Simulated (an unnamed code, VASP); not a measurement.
# TePt: VASP beside the unnamed code, part 2 of 2

One calculation is typed for both programs; each brings its own data sets and cutoff. How far apart do they land?  The cell comes out of the VASP series on this material, whose earlier steps may have relaxed, scaled or displaced it; both programs get it as it stands.

VASP 6.6.1 and the unnamed code.

So far: Set-up; VASP: relaxation of cell and atoms, LDA.

### 3. The unnamed code: relaxation of cell and atoms, LDA

Level of this step: the unnamed code beside VASP: Kohn-Sham DFT, plane waves, LDA (unnamed code).

The unnamed code runs on its default PAW (the set named soft_2) files.

The same cell, functional (in two slightly different forms), mesh and smearing now go to the unnamed code, which takes its cutoff from its data sets.

input.yaml

```yaml
crystal:
  lattice:
    - [1.9662686583, 1.1352257391, 6.5825037865]
    - [-1.9662686583, 1.1352257391, 6.5825037865]
    - [0.0, -2.2704514783, 6.5825037865]
  atoms:
    - { symbol: Pt, position: [0.6299703893, 0.6299703893, 0.6299703893] }
    - { symbol: Pt, position: [0.3700296107, 0.3700296107, 0.3700296107] }
    - { symbol: Te, position: [0.9009388043, 0.9009388043, 0.9009388043] }
    - { symbol: Te, position: [0.0990611957, 0.0990611957, 0.0990611957] }
hamiltonian:
  xc: lda
  pseudopotentials: { kind: paw }
kpoints:
  mp_grid: { grid: [10, 10, 10] }
scf:
  occupations: { method: methfessel_paxton, width: 0.15 }
relax:
  f_tol: 0.01
  max_steps: 60
  cell: { stress_tol: 0.05 }
output:
  forces: true
  stress: true
```

Launch:

```
dft run input.yaml --threads 4 --pin off --max-ram 9216MiB --backend cpu --events-out ev --progress --plain --runs-dir out
```

Numbers of over 12 decimals in the logs are rounded to 6 here.

What it wrote:

```text
basis.fft_grid_basis auto: the FFT boxes are laid along the combinations [[1, 0, -1], [0, 1, -1], [0, 0, 1]] of the cell's own vectors, 3.933, 3.933 and 6.963 Å long. The dense box has 27×27×48 points. Along the cell's own vectors, as sized, it would have 48×48×48, 3.16 times as many. Of the 12 symmetry operations that the crystal satisfies within crystal.symmetry.tolerance (time reversal apart; of a slab, those that [...]
Engine: dft, aarch64-unknown-linux-gnu
Pseudopotentials: kind: paw
Pseudopotential: Pt, paw, valence charge 18, recommended cutoff 420 eV (normal), Pt.paw
Pseudopotential: Te, paw, valence charge 16, recommended cutoff 420 eV (normal), Te.paw
Functional definition: SPW92
  exchange = slater_x
  correlation = pw_c
Crystal: 4 atoms, lattice volume = 88.159 Å³
Basis set: ecut = 420 eV, 1737 PW (Γ), FFT grids on a1−a3, a2−a3, a3
Bands: 41, of which v1, the nominal top of the filled ones, is band 34 counted from 1 (33 counted from 0)
Symmetry: 12 space group operations
Space group: R-3m (ITA 166), of the structure as read, at distance tolerance 4.5e-5 Å
k-points: 116 of 1000
Non-local potential: Pt, projectors of the file, l = 0: 3, l = 1: 2, l = 2: 2, l = 3: 1
Non-local potential: Te, projectors of the file, l = 0: 2, l = 1: 2, l = 2: 2, l = 3: 2
PAW form: soft (Blöchl's): semilocal exchange-correlation on the pseudo side does not see the compensation charge
PAW frozen core: Pt, regenerated for the run's functional, and the local potential with it (the file was generated under x = pbe(κ = 0.804, μ = 0.219515), c = pbe(β = 0.066725))
PAW frozen core: Te, regenerated for the run's functional, and the local potential with it (the file was generated under x = pbe(κ = 0.804, μ = 0.219515), c = pbe(β = 0.066725))
PAW one-centre angular grid: Pt, 590 points (default); XC on 64 Gauss nodes
PAW one-centre angular grid: Te, 590 points (default); XC on 64 Gauss nodes
Initial density: superposition of atomic densities (neutral atoms: chi_scale 0, normalization atom), corrected by the library's trained network
Initial wavefunctions: pseudopotential atomic-orbital guess
Functional: x = slater, c = lda
SCF iter   1: F=—  HF=-38145.758887 eV  |F-HF|=—  |Δ(HF+E_count)|=         —  Δρ=6.68e-3  dr2=2.39e-2  ethr=1.77e-3  ⟨swp⟩=6.6  Hψ=18852  notcnv=0  defer=1
preconditioner: auto → LDOS  [metal: Δε(μ)=0.008 eV  Ē_g=8.917 eV  σ=0.150 eV  W_gap=0.04  n_scr=28 (ndim 8)  ℏωp=22.4 eV  f_vac=0.016  D(μ)=1.95/eV (n_scr^D=16)  β→1.0]
SCF iter   2: F=—  HF=-38145.756439 eV  |F-HF|=—  |Δ(HF+E_count)|=   2.45e-3  S|Δr|=    0.00e0  Δρ=3.21e-3  dr2=1.25e-2  ethr=3.51e-5  ⟨swp⟩=2.0  Hψ=8876  notcnv=0  defer=12
SCF iter   3: F=—  HF=-38145.752360 eV  |F-HF|=—  |Δ(HF+E_count)|=   4.08e-3  S|Δr|=    0.00e0  Δρ=8.98e-4  dr2=1.03e-3  ethr=1.84e-5  ⟨swp⟩=2.0  Hψ=7517  notcnv=0  defer=12
SCF iter   4: F=—  HF=-38145.752051 eV  |F-HF|=—  |Δ(HF+E_count)|=   3.09e-4  S|Δr|=    0.00e0  Δρ=1.71e-4  dr2=3.40e-5  ethr=1.52e-6  ⟨swp⟩=2.0  Hψ=7515  notcnv=0  defer=12
SCF iter   5: F=—  HF=-38145.752041 eV  |F-HF|=—  |Δ(HF+E_count)|=   9.88e-6  S|Δr|=    0.00e0  Δρ=4.13e-5  dr2=1.73e-6  ethr=5.00e-8  ⟨swp⟩=2.0  Hψ=7525  notcnv=0  defer=12
SCF iter   6: F=—  HF=-38145.752041 eV  |F-HF|=—  |Δ(HF+E_count)|=   1.75e-7  S|Δr|=    0.00e0  Δρ=1.28e-5  dr2=1.59e-7  ethr=2.54e-9  ⟨swp⟩=2.2  Hψ=7794  notcnv=0  defer=12
SCF iter   7: F=-38145.752041 eV  HF=-38145.752041 eV  |F-HF|=2.95e-9  |Δ(HF+E_count)|=   2.41e-8  S|Δr|=    0.00e0  Δρ=3.02e-6  dr2=7.69e-9  ethr=1.47e-10  ⟨swp⟩=4.7  Hψ=15084  notcnv=0
SCF 1 converged in 7 iterations: F = -38145.752041 eV  dr2 = 7.69e-9
  greatest PAW one-centre occupation: 1.000 electrons in one spin orbital (limit 2), on the Pt atom at site 1 (counted from 0), in its partial waves of l = 0
relax step   1: F+E_penalty+E_count = -38145.75204089 eV  Δ(F+E_penalty+E_count) = +0.000e0 eV  max|allowed force component| = 2.411e-2 eV/Å  Δτ_max = 0.0000 Å  P = -0.229 GPa  Ω = 88.159 Å³  (7 SCF iters, dr2 threshold 1.00e-7 eV, accepted)
[...]
relax step   2: F+E_penalty+E_count = -38145.75068552 eV  Δ(F+E_penalty+E_count) = +1.355e-3 eV  max|allowed force component| = 9.786e-2 eV/Å  Δτ_max = 0.0149 Å  P = +0.479 GPa  Ω = 88.168 Å³  energy of the carried Pulay correction = -2.724e-6 eV  (5 SCF iters, dr2 threshold 1.66e-7 eV, rejected (line search))
[...]
relax step   3: F+E_penalty+E_count = -38145.75221531 eV  Δ(F+E_penalty+E_count) = -1.744e-4 eV  max|allowed force component| = 2.114e-3 eV/Å  Δτ_max = 0.0018 Å  P = +0.009 GPa  Ω = 88.063 Å³  energy of the carried Pulay correction = +2.809e-5 eV  (8 SCF iters, accepted)
[...]
relax step   4: F+E_penalty+E_count = -38145.75218893 eV  Δ(F+E_penalty+E_count) = +2.638e-5 eV  max|allowed force component| = 2.111e-3 eV/Å  Δτ_max = 0.0000 Å  P = +0.009 GPa  Ω = 88.063 Å³  stress off target by 3.37e-2 GPa  SCF on the basis re-selected at this cell (its energy is not comparable with the rows above)  (3 SCF iters)
basis re-selected at this cell: Δ(F+E_penalty+E_count) = +2.638e-5 eV, ΔP = +0.000 GPa vs the last step (what re-selecting the basis moved, of the pressure what is left beyond the Pulay correction that the steps carried, after the strain that the cell walked since its last selection, with what the two solves' SCF thresholds leave and, on support functions, any second-order correction that the steps lacked; it is no m [...]
SCF converged after 3 iterations
Stability not checked: this state was not tested for a lower state beside it, because cold or Methfessel-Paxton smearing, or corrected tetrahedra, fill the levels in a way that the test cannot read (fill_not_monotonic; see scf.lower_state_search)
Free energy (F): -38145.752189 eV
Harris-Foulkes:  -38145.752189 eV  (|F-HF|=3.64e-11)
Internal energy: -38145.751431 eV  (E = F + TS)
E sigma→0 (E₀):  -38145.751999 eV
Entropy (-TS):   -0.000758 eV (-0.190 meV/atom)
Fermi energy:    14.828314 eV
--- Per-component energies (eV) ---
  E_band       = -910.484163
  E_kinetic    = 1646.993049
  E_local      = -6841.888772  (includes V_loc(G=0)·N_el)
  E_nonlocal   = -195.914562
  E_hartree    = 3328.727167
  E_xc         = -771.417955
  E_vxc        = -819.078463  (∫ρ·V_xc dr)
  E_paw        = -27377.167132  (= ΣΔE_a)
  E_vpaw       = -1358.049608  (= ΣTr[D̂ρ^β])
  E_aug_tail   = -0.000101  (compensation charges beyond the density's cutoff)
  E_ewald      = -7937.368187
  E_core_change = 2.285061  (= ΣΔE_core)
  E_smearing   = -0.000758  (= −TS)
  E_closure    = -0.000000  (closes the sum)
  Σ components = -38145.752189   (vs F -38145.752189, Δ=0.00e0)
--- Forces (eV/Å), atoms counted from 1 ---
  atom   1  Pt     0.00000000    -0.00000000     0.00211105
  atom   2  Pt     0.00000000     0.00000000    -0.00211105
  atom   3  Te     0.00000000     0.00000000    -0.00150371
  atom   4  Te     0.00000000    -0.00000000     0.00150371
  max |Σ_I F_I| component: 1.16e-18 eV/Å
--- Stress (GPa, compression-positive) ---
       -0.002741       0.000000      -0.000000
        0.000000      -0.002741      -0.000000
       -0.000000      -0.000000       0.033731
  P = ⅓ Tr σ = 0.0094 GPa (0.094 kbar)
--- Relaxed structure (3 steps of the walk, 2 accepted, 1 SCFs on fresh bases) ---
  F+E_penalty+E_count = -38145.75218893 eV   max|allowed force component| = 2.111e-3 eV/Å   (the final SCF, on the basis selected at the relaxed cell)
  cell:  # Å, volume = 88.0630 Å³
    - [1.965493, 1.134778, 6.580513]
    - [-1.965493, 1.134778, 6.580513]
    - [0, -2.269556, 6.580513]
  atoms:
    - { symbol: Pt, position: [0.630054, 0.630054, 0.630054] }
    - { symbol: Pt, position: [0.369946, 0.369946, 0.369946] }
    - { symbol: Te, position: [0.901031, 0.901031, 0.901031] }
    - { symbol: Te, position: [0.098969, 0.098969, 0.098969] }
```

Elapsed: 21 s, on 4 threads of Arm Neoverse V1, shared host; peak memory 0.61 GiB; 82 s of CPU time.

### 4. Differences

Known differences besides the PAW data sets themselves: the two LDA forms differ slightly; both relaxations stop at a tolerance, which leaves soft axes loose, and VASP keeps its plane-wave basis; the data sets hold 68 valence electrons in the unnamed code (default PAW (the set named soft_2) files) and 32 in VASP; the cutoff is 420 eV in the unnamed code and 450 eV in VASP; the unnamed code makes its cores anew for this functional, VASP keeps those of its LDA data sets; the unnamed code adds a Pulay correction to the stress that steers its cell, VASP none. Total energies have different zeros and are not compared.

Compared:

```
                                         quantity  unnamed  VASP  difference
                                      volume (Å³)   88.06  88.18     -0.13 %
edge a after relaxation, in the typed setting (Å)   6.961  6.963     -0.03 %
```

The walks stopped with 0.01 GPa left in the unnamed code and -0.01 GPa in VASP; each walk ends within a tolerance, so the volume difference is uncertain by about these residues over the bulk modulus, most in soft cells.

### 5. Results

| Item | Value |
| --- | --- |
| difference in volume (relaxation of cell and atoms, LDA) | -0.13 % |

The difference in volume is -0.13 % (relaxation of cell and atoms, LDA), within the 1.2 % picked in this series as the mark of a large difference, as far as the stopping tolerances let one tell. Differences of this kind measure data sets and numerical settings, not the functional's error against experiment.

[Lines on the potential files, build, host, timing and source positions are cut from VASP's logs without a mark.]

[Logs are printed without paths, hosts, clocks, repeated set-up lines and the standing remarks that a program may print on its own settings, such as how far it seeks lower states.]

[Hosts, paths, dates, database ids (printed as entryN), source tags and the programs' standing remarks are cut or masked in the printed files.]
